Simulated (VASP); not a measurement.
# Mg3Sc (Pm-3m) in VASP: further runs

Mg3Sc is run at these levels: r2SCAN; tasks: relaxation of cell and atoms.

Program: VASP 6.6.1. These are calculated values, not measurements. Logs are shortened: lines on timing, memory, paths and dates and some standing lists are left out, and cuts for length are marked.

### Step 1. The cell of the first run

It takes space group Pm-3m (No. 221, cubic). The conventional cell has a = 4.513 Å, b = 4.513 Å, c = 4.513 Å, α = 90.00°, β = 90.00°, γ = 90.00°. Within 4.2 Å of Mg (site symmetry 4/mmm) lie 8 Mg at 3.19 Å and 4 Sc at 3.19 Å. Within 4.2 Å of Sc (site symmetry m-3m) lie 12 Mg at 3.19 Å.

### Step 2. Relaxation of cell and atoms, r2SCAN, target pressure 6 GPa, at which the enthalpy is minimised

POSCAR reads:

```
Mg3Sc
1.0
    4.5131400000      0.0000000000      0.0000000000
    0.0000000000      4.5131400000      0.0000000000
    0.0000000000      0.0000000000      4.5131400000
Mg Sc
3 1
Direct
    0.5000000000      0.5000000000      0.0000000000
    0.5000000000      0.0000000000      0.5000000000
    0.0000000000      0.5000000000      0.5000000000
    0.0000000000      0.0000000000      0.0000000000
```

INCAR.step1 reads:

```
PREC = Accurate
ENCUT = 600
ISMEAR = 1
SIGMA = 0.05
LREAL = F
LASPH = T
NELM = 100
GGA = PE
ALGO = Normal
EDIFF = 1E-4
LWAVE = T
LCHARG = F
```

INCAR.step2 reads:

```
PREC = Accurate
ENCUT = 600
EDIFF = 1E-7
ISMEAR = 1
SIGMA = 0.05
LREAL = F
LASPH = T
NELM = 100
ALGO = Normal
ISIF = 3
LWAVE = F
LCHARG = F
METAGGA = R2SCAN
LMIXTAU = T
IBRION = 2
NSW = 50
EDIFFG = -0.01
PSTRESS = 60.0
ISTART = 1
```

KPOINTS reads:

```
regular mesh
0
Gamma
  5 5 5
```

Potentials or basis: VASP PAW PBE potentials, release 64 (Mg, Sc_sv).

Launch:

```sh
cat potpaw_PBE.64/Mg/POTCAR potpaw_PBE.64/Sc_sv/POTCAR > POTCAR
cp INCAR.step1 INCAR
mpirun -np 1 vasp_std > vasp.out
cp INCAR.step2 INCAR
mpirun -np 1 vasp_std > vasp.out
```

OUTCAR:

```text
PREC = Accurate
   ENCUT = 600
   EDIFF = 1E-7
   ISMEAR = 1
   LREAL = F
   LASPH = T
   NELM = 100
   ISIF = 3
   METAGGA = R2SCAN
   IBRION = 2
   NSW = 50
   EDIFFG = -0.01
   PSTRESS = 60.0
   ISTART = 1

 ion  position               nearest neighbor table
   1  0.500  0.500  0.000-   2 3.19   3 3.19   4 3.19   2 3.19   3 3.19   2 3.19   4 3.19   2 3.19
                             3 3.19   4 3.19   3 3.19   4 3.19
   2  0.500  0.000  0.500-   1 3.19   3 3.19   4 3.19   1 3.19   4 3.19   1 3.19   3 3.19   1 3.19
                             3 3.19   4 3.19   4 3.19   3 3.19
   3  0.000  0.500  0.500-   1 3.19   2 3.19   4 3.19   1 3.19   4 3.19   2 3.19   4 3.19   4 3.19
                             1 3.19   2 3.19   1 3.19   2 3.19
   4  0.000  0.000  0.000-   1 3.19   2 3.19   3 3.19   2 3.19   3 3.19   1 3.19   3 3.19   3 3.19
                             1 3.19   2 3.19   2 3.19   1 3.19

  LATTYP: Found a simple cubic cell.
 ALAT       =     4.5131400000

  Lattice vectors:

 A1 = (   4.5131400000,   0.0000000000,   0.0000000000)
 A2 = (   0.0000000000,   4.5131400000,   0.0000000000)
 A3 = (   0.0000000000,   0.0000000000,   4.5131400000)

Analysis of symmetry for initial positions (statically):
=====================================================================
 Subroutine PRICEL returns:
 Original cell was already a primitive cell.

 Routine SETGRP: Setting up the symmetry group for a
 simple cubic supercell.

 Subroutine GETGRP returns: Found 48 space group operations
 (whereof 48 operations were pure point group operations)
 out of a pool of 48 trial point group operations.

The static configuration has the point symmetry O_h .

Analysis of symmetry for dynamics (positions and initial velocities):
=====================================================================
 Subroutine PRICEL returns:
 Original cell was already a primitive cell.

 Routine SETGRP: Setting up the symmetry group for a
 simple cubic supercell.

 Subroutine GETGRP returns: Found 48 space group operations
 (whereof 48 operations were pure point group operations)
 out of a pool of 48 trial point group operations.

The dynamic configuration has the point symmetry O_h .

 Subroutine INISYM returns: Found 48 space group operations
 (whereof 48 operations are pure point group operations),
 and found     1 'primitive' translations

----------------------------------------------------------------------------------------

                                     Primitive cell

  volume of cell :      91.9256

  direct lattice vectors                    reciprocal lattice vectors
     4.513140000  0.000000000  0.000000000     0.221575223  0.000000000  0.000000000
     0.000000000  4.513140000  0.000000000     0.000000000  0.221575223  0.000000000
     0.000000000  0.000000000  4.513140000     0.000000000  0.000000000  0.221575223

  length of vectors
     4.513140000  4.513140000  4.513140000     0.221575223  0.221575223  0.221575223

  position of ions in fractional coordinates (direct lattice)
     0.500000000  0.500000000  0.000000000
     0.500000000  0.000000000  0.500000000
     0.000000000  0.500000000  0.500000000
     0.000000000  0.000000000  0.000000000

  ion indices of the primitive-cell ions
   primitive index   ion index
                 1           1
                 2           2
                 3           3
                 4           4

----------------------------------------------------------------------------------------

 KPOINTS: regular mesh

Automatic generation of k-mesh.
 Grid dimensions read from file:
 generate k-points for:    5    5    5

 Generating k-lattice:

  Cartesian coordinates                     Fractional coordinates (reciprocal lattice)
     0.044315045  0.000000000  0.000000000     0.200000000  0.000000000  0.000000000
     0.000000000  0.044315045  0.000000000     0.000000000  0.200000000  0.000000000
     0.000000000  0.000000000  0.044315045     0.000000000  0.000000000  0.200000000

  Length of vectors
     0.044315045  0.044315045  0.044315045

  Shift w.r.t. Gamma in fractional coordinates (k-lattice)
     0.000000000  0.000000000  0.000000000

 Subroutine IBZKPT returns following result:
 ===========================================

 Found     10 irreducible k-points:

 Following reciprocal coordinates:
            Coordinates               Weight
  0.000000  0.000000  0.000000      1.000000
  0.200000  0.000000  0.000000      6.000000
  0.400000  0.000000  0.000000      6.000000
  0.200000  0.200000  0.000000     12.000000
  0.400000  0.200000  0.000000     24.000000
  0.400000  0.400000  0.000000     12.000000
  0.200000  0.200000  0.200000      8.000000
  0.400000  0.200000  0.200000     24.000000
  0.400000  0.400000  0.200000     24.000000
  0.400000  0.400000  0.400000      8.000000
   k-points           NKPTS =     10   k-points in BZ     NKDIM =     10   number of bands    NBANDS=     12
   number of dos      NEDOS =    301   number of ions     NIONS =      4
   total plane-waves  NPLWV =  46656
   dimension x,y,z NGX =    36 NGY =   36 NGZ =   36
   dimension x,y,z NGXF=    72 NGYF=   72 NGZF=   72
   ions per type =               3   1
   NGX,Y,Z   is equivalent  to a cutoff of  13.26, 13.26, 13.26 a.u.
   NGXF,Y,Z  is equivalent  to a cutoff of  26.52, 26.52, 26.52 a.u.
 SYSTEM =  unknown system
   PREC   = accura    normal or accurate (medium, high low for compatibility)
   ISTART =      1    job   : 0-new  1-cont  2-samecut
   ICHARG =      0    charge: 1-file 2-atom 10-const
   ISPIN  =      1    spin polarized calculation?
   LNONCOLLINEAR =      F non collinear calculations
   LSORBIT =      F    spin-orbit coupling
   LASPH  =      T    aspherical Exc in radial PAW
   ENCUT  =  600.0 eV  44.10 Ry    6.64 a.u.   9.01  9.01  9.01*2*pi/ulx,y,z
   NELM   =    100;   NELMIN=  2; NELMDL=  0     # of ELM steps
   EDIFF  = 0.1E-06   stopping-criterion for ELM
   LREAL  =      F    real-space projection
   EDIFFG = -.1E-01   stopping-criterion for IOM
   NSW    =     50    number of steps for IOM
   IBRION =      2    ionic relax: 0-MD 1-quasi-New 2-CG
   NFREE  =      1    steps in history (QN), initial steepest desc. (CG)
   ISIF   =      3    stress and relaxation
   ISYM   =      2    0-nonsym 1-usesym 2-fastsym
   POTIM  = 0.5000    time-step for ionic-motion
   TEBEG  =    0.0;   TEEND  =   0.0 temperature during run
   PSTRESS=   60.0 pullay stress
   NELECT =      17.0000    total number of electrons
   NUPDOWN=      -1.0000    fix difference up-down
   EMIN   =  10.00;   EMAX   =-10.00  energy-range for DOS
   EFERMI =   0.00;   METHOD = LEGACY
   ISMEAR =     1;   SIGMA  =   0.05  broadening in eV -4-tet -1-fermi 0-gaus
   EFERMI_NEDOS =   21; number of points for ismear=-14 and -15
   IALGO  =     38    algorithm
   IMIX   =      4    mixing-type and parameters
     AMIX     =   0.40;   BMIX     =  1.00
     AMIX_MAG =   1.60;   BMIX_MAG =  1.00
  volume/ion in A,a.u.               =      22.98       155.09
  Fermi-wavevector in a.u.,A,eV,Ry     =   0.932708  1.762562 11.836308  0.869944
  Thomas-Fermi vector in A             =   2.059334
   LORBIT       =      0    0 simple, 1 ext, 2 COOP (PROOUT), +10 PAW based schemes
   METAGGA = R2SCAN    functional components
   LHFCALC =     F    Hartree Fock is set to
   AEXX    =    0.0000 exact exchange contribution
   IVDW    =     0    specifies the selected vdW correction
   LEPSILON=     F    determine dielectric tensor
   LRPA    =     F    only Hartree local field effects (RPA)
 conjugate gradient relaxation of ions
 non-spin polarized calculation
 Methfessel and Paxton  Order N= 1 SIGMA  =   0.05
  energy-cutoff  :      600.00
  volume of cell :       91.93
 maximum number of plane-waves:      3084
   NGX = 19   NGY = 19   NGZ = 19

--------------------------------------- Ionic step        1  -------------------------------------------

 number of electron      17.0000005 magnetization

 Free energy of the ion-electron system (eV)
  ---------------------------------------------------
  ext. energy  EPLUGINS =         0.00000000
  ---------------------------------------------------
  free energy    TOTEN  =       -23.98607781 eV

  energy without entropy =      -23.98536970  energy(sigma->0) =      -23.98584177

------------------------ aborting loop because EDIFF is reached ----------------------------------------

  FORCE on cell =-STRESS in cart. coord.  units (eV):
  Direction    XX          YY          ZZ          XY          YZ          ZX
  --------------------------------------------------------------------------------------
  -------------------------------------------------------------------------------------
  Total       -0.2990456     -0.2990456     -0.2990456      0.0000000     -0.0000000      0.0000000
  in kB       -5.2120856     -5.2120856     -5.2120856      0.0000000     -0.0000000      0.0000000
  external PRESSURE =     -65.2120856 kB  Pullay stress =      60.0000000 kB
[... 25 lines left out ...]
  enthalpy is  TOTEN    =       -20.5435529482 eV   P V=        3.4425248611

--------------------------------------- Ionic step        2  -------------------------------------------

 number of electron      17.0000003 magnetization

 E-fermi :   3.6703     XC(G=0): -10.0203

 val. band max:        3.5211118907   @ k =   0.2000   0.2000   0.0000
 cond. band min:       3.6830706185   @ k =   0.4000   0.0000   0.0000
 fundamental gap:      0.1619587278
 Fermi energy:         3.6703208641

 k-point     1 :       0.0000    0.0000    0.0000
  band No.  band energies     occupation
      1     -47.9961      2.00000
      2     -25.6830      2.00000
      3     -25.6830      2.00000
      4     -25.6830      2.00000
      5      -3.7500      2.00000
      6       2.7573      2.00000
      7       2.7573      2.00000
      8       4.0896     -0.00000
      9       4.0896     -0.00000
     10       4.0896     -0.00000
     11       5.2425      0.00000
     12       5.2425      0.00000
[... 170 lines left out ...]
  enthalpy is  TOTEN    =       -20.7619314107 eV   P V=        2.9971986809

--------------------------------------- Ionic step        3  -------------------------------------------

 number of electron      17.0000001 magnetization

 Free energy of the ion-electron system (eV)
  ---------------------------------------------------
  ext. energy  EPLUGINS =         0.00000000
  ---------------------------------------------------
  free energy    TOTEN  =       -23.82962037 eV

  energy without entropy =      -23.82853577  energy(sigma->0) =      -23.82925884

 E-fermi :   3.5560     XC(G=0):  -9.9420

 val. band max:        3.4166298194   @ k =   0.2000   0.2000   0.0000
 cond. band min:       3.5687586751   @ k =   0.4000   0.0000   0.0000
 fundamental gap:      0.1521288557
 Fermi energy:         3.5560059468

 k-point     1 :       0.0000    0.0000    0.0000
  band No.  band energies     occupation
      1     -48.1747      2.00000
      2     -25.8563      2.00000
      3     -25.8563      2.00000
      4     -25.8563      2.00000
      5      -3.7904      2.00000
      6       2.6631      2.00000
      7       2.6631      2.00000
      8       3.9494     -0.00000
      9       3.9494     -0.00000
     10       3.9494     -0.00000
     11       5.1027      0.00000
     12       5.1027      0.00000
[... 164 lines left out ...]
  FREE ENERGIE OF THE ION-ELECTRON SYSTEM (eV)
  ---------------------------------------------------
  free  energy   TOTEN  =       -23.8296203679 eV

  energy  without entropy=      -23.8285357743  energy(sigma->0) =      -23.82925884

  enthalpy is  TOTEN    =       -20.7696999650 eV   P V=        3.0599204028

 reached required accuracy - stopping structural energy minimisation
```

It took 2 min on 1 thread of AMD EPYC 9R45 (Zen 5), shared host; peak memory 0.2 GiB.

Results:

| Quantity | Value |
| --- | --- |
| Free energy | -23.8296 eV |
| Relaxed volume | 20.43 Å³/atom |
| Relaxed cell | a = 4.339 Å, b = 4.339 Å, c = 4.339 Å, α = 90.00°, β = 90.00°, γ = 90.00° |
| Space group after relaxing (to 0.1 Å) | Pm-3m (No. 221) |
| Energy change on relaxing (the run minimises the enthalpy) | +39.1 meV/atom |
| Ionic steps | 3 |
| Pressure after relaxing | 6.0 GPa |
| Band gap on the k mesh | zero (an odd number of electrons rules out a gap without spin polarisation) |

Step by step:
```csv
step,energy change (eV),largest force (eV/Å),pressure (GPa),volume (Å³)
1,0.0000,0.0000,-0.52,91.93
2,0.2269,0.0000,7.49,80.03
3,0.1565,0.0000,6.04,81.71
```

Final structure:
```cif
data_structure
_symmetry_space_group_name_H-M 'P 1'
_symmetry_Int_Tables_number 1
_cell_length_a 4.3393
_cell_length_b 4.3393
_cell_length_c 4.3393
_cell_angle_alpha 90.000
_cell_angle_beta 90.000
_cell_angle_gamma 90.000
_cell_volume 81.71
loop_
_atom_site_label
_atom_site_type_symbol
_atom_site_fract_x
_atom_site_fract_y
_atom_site_fract_z
_atom_site_occupancy
Mg1 Mg 0.50000 0.50000 0.00000 1
Mg2 Mg 0.50000 0.00000 0.50000 1
Mg3 Mg 0.00000 0.50000 0.50000 1
Sc1 Sc 0.00000 0.00000 0.00000 1
```

Caveat: the cell is relaxed towards a set pressure, so the run minimises the enthalpy, not the energy; the PAW data sets were made with another functional, which shifts forces and pressure a little.

### Step 3. Relaxation of cell and atoms, r2SCAN, target pressure 8 GPa, at which the enthalpy is minimised

POSCAR is that of step 2.

INCAR.step1 reads:

```
  PREC = Accurate
  ENCUT = 600
  ISMEAR = 1
  SIGMA = 0.05
  LREAL = False
  LASPH = True
  NELM = 60
  GGA = PE
  ALGO = Normal
  EDIFF = 1E-4
  LWAVE = True
  LCHARG = False
```

INCAR.step2 reads:

```
  PREC = Accurate
  ENCUT = 600
  EDIFF = 1E-7
  ISMEAR = 1
  SIGMA = 0.05
  LREAL = False
  LASPH = True
  NELM = 60
  ALGO = Normal
  ISIF = 3
  LWAVE = False
  LCHARG = False
  METAGGA = R2SCAN
  LMIXTAU = True
  IBRION = 2
  NSW = 50
  EDIFFG = -0.01
  PSTRESS = 80.0
  ISTART = 1
```

KPOINTS is that of step 2.

Potentials or basis: VASP PAW PBE potentials, release 64 (Mg, Sc_sv).

Launch:

```sh
cat potpaw_PBE.64/Mg/POTCAR potpaw_PBE.64/Sc_sv/POTCAR > POTCAR
cp INCAR.step1 INCAR
mpirun -np 1 vasp_std > vasp.out
cp INCAR.step2 INCAR
mpirun -np 1 vasp_std > vasp.out
```

Run time: 1.7 min. Hardware: 1 thread of AMD EPYC 9R45 (Zen 5), shared host; peak memory 0.2 GiB.

It converged, with:

```
Free energy                                                : -23.7302 eV
Relaxed volume                                             : 19.86 Å³/atom
Relaxed cell                                               : a = 4.299 Å, b = 4.299 Å, c = 4.299 Å, α = 90.00°, β = 90.00°, γ = 90.00°
Space group after relaxing (to 0.1 Å)                      : Pm-3m (No. 221)
Energy change on relaxing (the run minimises the enthalpy) : +64.0 meV/atom
Ionic steps                                                : 3
Pressure after relaxing                                    : 8.0 GPa
Band gap on the k mesh                                     : zero (an odd number of electrons rules out a gap without spin polarisation)
```

Step by step:
```csv
step,energy change (eV),largest force (eV/Å),pressure (GPa),volume (Å³)
1,0.0000,0.0000,-0.52,91.93
2,0.4228,0.0000,10.93,76.60
3,0.2559,0.0000,8.05,79.44
```

Final structure:
```yaml
crystal:
  lattice:
    - [4.29873, 0.00000, 0.00000]
    - [0.00000, 4.29873, 0.00000]
    - [0.00000, 0.00000, 4.29873]
  atoms:
    - { symbol: Mg, position: [0.50000, 0.50000, 0.00000] }
    - { symbol: Mg, position: [0.50000, 0.00000, 0.50000] }
    - { symbol: Mg, position: [0.00000, 0.50000, 0.50000] }
    - { symbol: Sc, position: [0.00000, 0.00000, 0.00000] }
```

Levels at points of the mesh, in eV from the Fermi level:
| k point | band 5 | band 6 | band 7 | band 8 | band 9 | band 10 | band 11 | band 12 |
| --- | --- | --- | --- | --- | --- | --- | --- | --- |
| (0.00, 0.00, 0.00) | -7.45 | -0.92 | -0.92 | 0.43 | 0.43 | 0.43 | 1.58 | 1.58 |

Caveat: the cell is relaxed towards a set pressure, so the run minimises the enthalpy, not the energy; the PAW data sets were made with another functional, which shifts forces and pressure a little.
